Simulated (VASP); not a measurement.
VASP inputs for LaAs (strained measured structure)

INCAR

```
LREAL = .FALSE.
IBRION = -1
NELM = 120
NBANDS = 15
PREC = Accurate
LASPH = .TRUE.
ISMEAR = -1
ENCUT = 520
ISIF = 2
SIGMA = 0.02
EDIFF = 1E-7
LWAVE = .FALSE.
NSW = 0
GGA = PE
LCHARG = .FALSE.
```

KPOINTS

```
KPOINTS created by Atomic Simulation Environment
0
Gamma
8 8 8
0 0 0
```

KPOINTS_OPT

```
special points
7
Reciprocal
0.0000000000 0.0000000000 0.0000000000 1
0.5000000000 0.0000000000 0.5000000000 1
0.6250000000 0.2500000000 0.6250000000 1
0.3750000000 0.3750000000 0.7500000000 1
0.5000000000 0.5000000000 0.5000000000 1
0.5000000000 0.2500000000 0.7500000000 1
0.0000000000 0.5000000000 0.5000000000 1
```

POSCAR

```
La As
 1.0000000000000000
     0.0000000000000000    3.1020285085000001    3.1020285085000001
     3.2782237277999999    0.0000000000000000    3.1020285085000001
     3.2782237277999999    3.1020285085000001    0.0000000000000000
 La  As
   1   1
Cartesian
  3.2782237277999995  3.1020285084999997  3.1020285084999997
  0.0000000000000000  0.0000000000000000  0.0000000000000000
```

VASP ran with the recommended PBE PAW datasets (16 valence electrons in the cell).

**Question.** Predict the results.

**Answer.** gap between bands v and c -0.10 eV (bands overlap: a metal); least direct gap 0.19 eV; pressure -3.1 GPa.

Band v is the last that the valence electrons fill when counted band by band, and c is the next. Levels in eV from the top of v:

```json
{"point": "Γ", "v−1": "0.00", "v": "0.00", "c": "1.27", "c+1": "1.65"}
{"point": "X", "v−1": "-0.49", "v": "-0.35", "c": "-0.10", "c+1": "2.20"}
{"point": "K", "v−1": "-1.25", "v": "-1.06", "c": "1.14", "c+1": "2.13"}
{"point": "L", "v−1": "-1.70", "v": "-1.69", "c": "1.95", "c+1": "2.14"}
{"point": "W", "v−1": "-1.15", "v": "-1.15", "c": "1.68", "c+1": "1.68"}
```

Cost: the PBE single point behind this (2 atoms in its input) took 52 s on one MPI rank of Intel Xeon Platinum 8488C. Command: `mpirun -np 1 vasp_std`. The host was shared with other jobs.
